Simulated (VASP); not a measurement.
**FeSi: structure and properties in VASP**

What structure and properties does PBEsol + U give FeSi, and how near are they to the measured ones? The steps: relaxing cell and atoms (PBEsol + U), second relaxation, density, ELF and potential (PBEsol + U), bands along the symmetry lines (PBEsol + U), total and projected DOS (PBEsol + U), vibrations at Γ (PBEsol + U), volume scan with PBEsol + U, fit for PBEsol + U and independent-particle dielectric function (PBEsol + U). The start is a cell from a database of measured crystal structures.

Main program and level: VASP 6.6.1; PBEsol, DFT+U (Fe d 4 eV), spin-polarised from a ferromagnetic start; plane waves and PAW (Fe, Si).

Experimental background.

“Structural investigations on epsilon-FeGe at high pressure and low temperature” (2007, arxiv:cond-mat/0703031) quotes from earlier work for FeSi, cubic B20 (earlier structure refinement): lattice constant a (cubic lattice parameter a) 449.5 ± 0.2 pm [literature value quoted for comparison].

The database entry behind the starting cell differs from later determinations by our own check (an axis about 1.4 % long against later determinations), so it need not match the best structure at ambient conditions.

## Step 1: The starting structure

Before any relaxation, the start is as follows. Symmetry: P2_13, No. 198, cubic system. Conventional cell: a = 4.551 Å, b = 4.551 Å, c = 4.551 Å, α = 90.00°, β = 90.00°, γ = 90.00°. Fe has 7 Si at 2.32 to 2.55 Å nearest. Nearest to Si lie 7 Fe at 2.32 to 2.55 Å. Farther neighbours are not listed.

## Step 2: Relaxing cell and atoms (PBEsol + U)

The start need not lie at this functional's minimum. ISIF = 3 frees volume, shape and positions, and EDIFFG sets the threshold on forces and stress at which the search stops. PBEsol restores the gradient expansion of exchange and is tuned for the cells of solids. A Hubbard U penalises fractional filling of the localised shell, which semilocal functionals favour.

INCAR

```
SYSTEM = FeSi
PREC = Accurate
ENCUT = 400
EDIFF = 1E-06
NELM = 100
ISMEAR = 0
SIGMA = 0.05
LREAL = .FALSE.
ALGO = Normal
GGA = PS
NBANDS = 36
ISPIN = 2
MAGMOM = 3 3 3 3 0 0 0 0
LDAU = .TRUE.
LDAUTYPE = 2
LDAUL = 2 -1
LDAUU = 4 0
LDAUJ = 0 0
LDAUPRINT = 1
LASPH = .TRUE.
LMAXMIX = 4
LORBIT = 11
LWAVE = .FALSE.
LCHARG = .FALSE.
KPAR = 4
IBRION = 2
NSW = 60
ISIF = 3
EDIFFG = -0.01
```

POSCAR

```
FeSi
1.0
    4.5507000000      0.0000000000      0.0000000000
    0.0000000000      4.5507000000      0.0000000000
    0.0000000000      0.0000000000      4.5507000000
Fe Si
4 4
Direct
    0.1365200000      0.1365200000      0.1365200000
    0.3634800000      0.8634800000      0.6365200000
    0.6365200000      0.3634800000      0.8634800000
    0.8634800000      0.6365200000      0.3634800000
    0.8424000000      0.8424000000      0.8424000000
    0.6576000000      0.1576000000      0.3424000000
    0.3424000000      0.6576000000      0.1576000000
    0.1576000000      0.3424000000      0.6576000000
```

KPOINTS

```
Automatic mesh
0
Gamma
5 5 5
0 0 0
```

PAW data sets: Fe and Si (PBE family, release 64).

Command:

```sh
> mpirun -np 4 vasp_std
```

Log:

```text
[banner, memory and clock lines left out]
running    4 mpi-ranks, on    1 nodes
 distrk:  each k-point on    1 cores,    4 groups
 distr:  one band on    1 cores,    1 groups

 POSCAR found type information on POSCAR FeSi
 POSCAR found :  2 types and       8 ions
|                                                                             |
|               ----> ADVICE to this user running VASP <----                  |
|                                                                             |
|     You enforced a specific xc type in the INCAR file but a different       |
|     [... a line on the potential file left out ...]
|     I HOPE YOU KNOW WHAT YOU ARE DOING!                                     |
|                                                                             |

 LDA part: xc-table for (Slater+PW92), standard interpolation
 POSCAR, INCAR and KPOINTS ok, starting setup
 FFT: planning ... GRIDC
 FFT: planning ... GRID_SOFT
 FFT: planning ... GRID
 WAVECAR not read
 entering main loop
       N       E                     dE             d eps       ncg     rms          rms(c)
DAV:   1     0.311665168745E+03    0.31167E+03   -0.16565E+04  1584   0.119E+03
DAV:   2    -0.272457271656E+02   -0.33891E+03   -0.32416E+03  1584   0.311E+02
DAV:   3    -0.523648827987E+02   -0.25119E+02   -0.23841E+02  1832   0.103E+02
DAV:   4    -0.534104020558E+02   -0.10455E+01   -0.10325E+01  2192   0.193E+01
DAV:   5    -0.534344086376E+02   -0.24007E-01   -0.23996E-01  2116   0.290E+00    0.322E+01
DAV:   6    -0.548558338021E+02   -0.14214E+01   -0.10034E+02  2136   0.128E+02    0.267E+01
DAV:   7    -0.475127043728E+02    0.73431E+01   -0.34503E+01  1996   0.841E+01    0.106E+01
DAV:   8    -0.477521380311E+02   -0.23943E+00   -0.26675E+00  1980   0.860E+00    0.508E+00
DAV:   9    -0.477244616765E+02    0.27676E-01   -0.39501E-01  2488   0.656E+00    0.174E+00
DAV:  10    -0.477624641332E+02   -0.38002E-01   -0.10679E-01  2368   0.233E+00    0.838E-01
DAV:  11    -0.477906623240E+02   -0.28198E-01   -0.56444E-02  2384   0.127E+00    0.571E-01
DAV:  12    -0.478067624745E+02   -0.16100E-01   -0.28445E-02  2156   0.923E-01    0.379E-01
DAV:  13    -0.478221242988E+02   -0.15362E-01   -0.70732E-02  2524   0.146E+00    0.185E-01
DAV:  14    -0.478236935001E+02   -0.15692E-02   -0.73700E-03  1820   0.721E-01    0.125E-01
DAV:  15    -0.478238789776E+02   -0.18548E-03   -0.40536E-04  1920   0.144E-01    0.564E-02
DAV:  16    -0.478239893122E+02   -0.11033E-03   -0.32306E-04  2464   0.107E-01    0.243E-02
DAV:  17    -0.478240219361E+02   -0.32624E-04   -0.27222E-04  2472   0.102E-01    0.113E-02
DAV:  18    -0.478240264246E+02   -0.44885E-05   -0.20600E-05  1676   0.440E-02    0.621E-03
DAV:  19    -0.478240267954E+02   -0.37078E-06   -0.49975E-07   912   0.667E-03
   1 F= -.47824027E+02 E0= -.47821787E+02  d E =-.478240E+02  mag=     7.8911
 curvature:   0.00 expect dE= 0.000E+00 dE for cont linesearch  0.000E+00
 trial: gam= 0.00000 g(F)=  0.842E-01 g(S)=  0.357E-01 ort = 0.000E+00 (trialstep = 0.100E+01)
 search vector abs. value=  0.120E+00
 bond charge predicted
       N       E                     dE             d eps       ncg     rms          rms(c)
DAV:   1    -0.481211527485E+02   -0.29713E+00   -0.71097E+00  1952   0.266E+01    0.497E+00
DAV:   2    -0.480718172739E+02    0.49335E-01   -0.27286E+00  1984   0.239E+01    0.477E+00
DAV:   3    -0.478861818168E+02    0.18564E+00   -0.64593E-01  1900   0.126E+01    0.106E+00
DAV:   4    -0.478864975792E+02   -0.31576E-03   -0.49846E-02  2116   0.132E+00    0.622E-01
DAV:   5    -0.478823694684E+02    0.41281E-02   -0.86808E-03  2236   0.119E+00    0.162E-01
DAV:   6    -0.478823942941E+02   -0.24826E-04   -0.76411E-04  1916   0.197E-01    0.865E-02
DAV:   7    -0.478824416642E+02   -0.47370E-04   -0.10153E-04  1980   0.658E-02    0.437E-02
DAV:   8    -0.478824753433E+02   -0.33679E-04   -0.52940E-05  2180   0.410E-02    0.169E-02
DAV:   9    -0.478824835204E+02   -0.81771E-05   -0.16383E-05  1724   0.263E-02    0.978E-03
DAV:  10    -0.478824873930E+02   -0.38726E-05   -0.87653E-06  1412   0.162E-02    0.586E-03
DAV:  11    -0.478824893936E+02   -0.20006E-05   -0.66244E-06  1348   0.141E-02    0.302E-03
DAV:  12    -0.478824899892E+02   -0.59564E-06   -0.16947E-06  1140   0.907E-03
   2 F= -.47882490E+02 E0= -.47880833E+02  d E =-.584632E-01  mag=     7.8314
[... from here on, the cycles between the ionic steps are left out ...]
   3 F= -.47882569E+02 E0= -.47880871E+02  d E =-.585421E-01  mag=     7.8374
   4 F= -.47893490E+02 E0= -.47892036E+02  d E =-.109207E-01  mag=     7.8872
   5 F= -.47893815E+02 E0= -.47892342E+02  d E =-.112458E-01  mag=     7.8860
   6 F= -.47894644E+02 E0= -.47893215E+02  d E =-.829497E-03  mag=     7.8861
   7 F= -.47894777E+02 E0= -.47893375E+02  d E =-.962569E-03  mag=     7.8861
   8 F= -.47894836E+02 E0= -.47893455E+02  d E =-.587289E-04  mag=     7.8836
   9 F= -.47894862E+02 E0= -.47893480E+02  d E =-.846575E-04  mag=     7.8847
  10 F= -.47894862E+02 E0= -.47893481E+02  d E =-.848482E-04  mag=     7.8847
 curvature:  -0.39 expect dE=-0.224E-04 dE for cont linesearch -0.185E-04
 ZBRENT: accuracy reached
 trial: gam=-0.23441 g(F)=  0.257E-04 g(S)=  0.315E-04 ort = 0.116E-03 (trialstep = 0.993E+00)
 search vector abs. value=  0.184E-04
 bond charge predicted
       N       E                     dE             d eps       ncg     rms          rms(c)
DAV:   1    -0.478948981307E+02   -0.35747E-04   -0.10966E-03  1920   0.323E-01    0.605E-02
DAV:   2    -0.478948930765E+02    0.50543E-05   -0.43792E-04  2032   0.304E-01    0.622E-02
DAV:   3    -0.478948629213E+02    0.30155E-04   -0.98738E-05  1936   0.153E-01    0.137E-02
DAV:   4    -0.478948630140E+02   -0.92772E-07   -0.67326E-06  1976   0.172E-02
  11 F= -.47894863E+02 E0= -.47893483E+02  d E =-.921274E-06  mag=     7.8843
 trial-energy change:   -0.000001  1 .order   -0.000015   -0.000030   -0.000001
 step:   1.0296(harm=  1.0296)  dis= 0.00022  next Energy=   -47.894878 (dE=-0.154E-04)
 reached required accuracy - stopping structural energy minimisation
```

The job ended after 78 s (4 MPI ranks of Intel Xeon 6975P-C (Granite Rapids), shared host; peak memory 0.82 GiB).

The logs omit lines about the potential files and the build; timing stands in the text.

[end of part 1 of 11]

[Lines on the potential files, build, host, timing and source positions are cut from VASP's logs without a mark.]

[Logs are printed without paths, hosts, clocks, repeated set-up lines and the standing remarks that a program may print on its own settings, such as how far it seeks lower states.]

[Hosts, paths, dates, database ids (printed as entryN), source tags and the programs' standing remarks are cut or masked in the printed files.]

[A measured line is paired with the nearest computed mode of its activity, which favours agreement.]

[In band tables of VASP the shares of atoms and orbitals are scaled to a sum of 1 inside the atoms' spheres.]
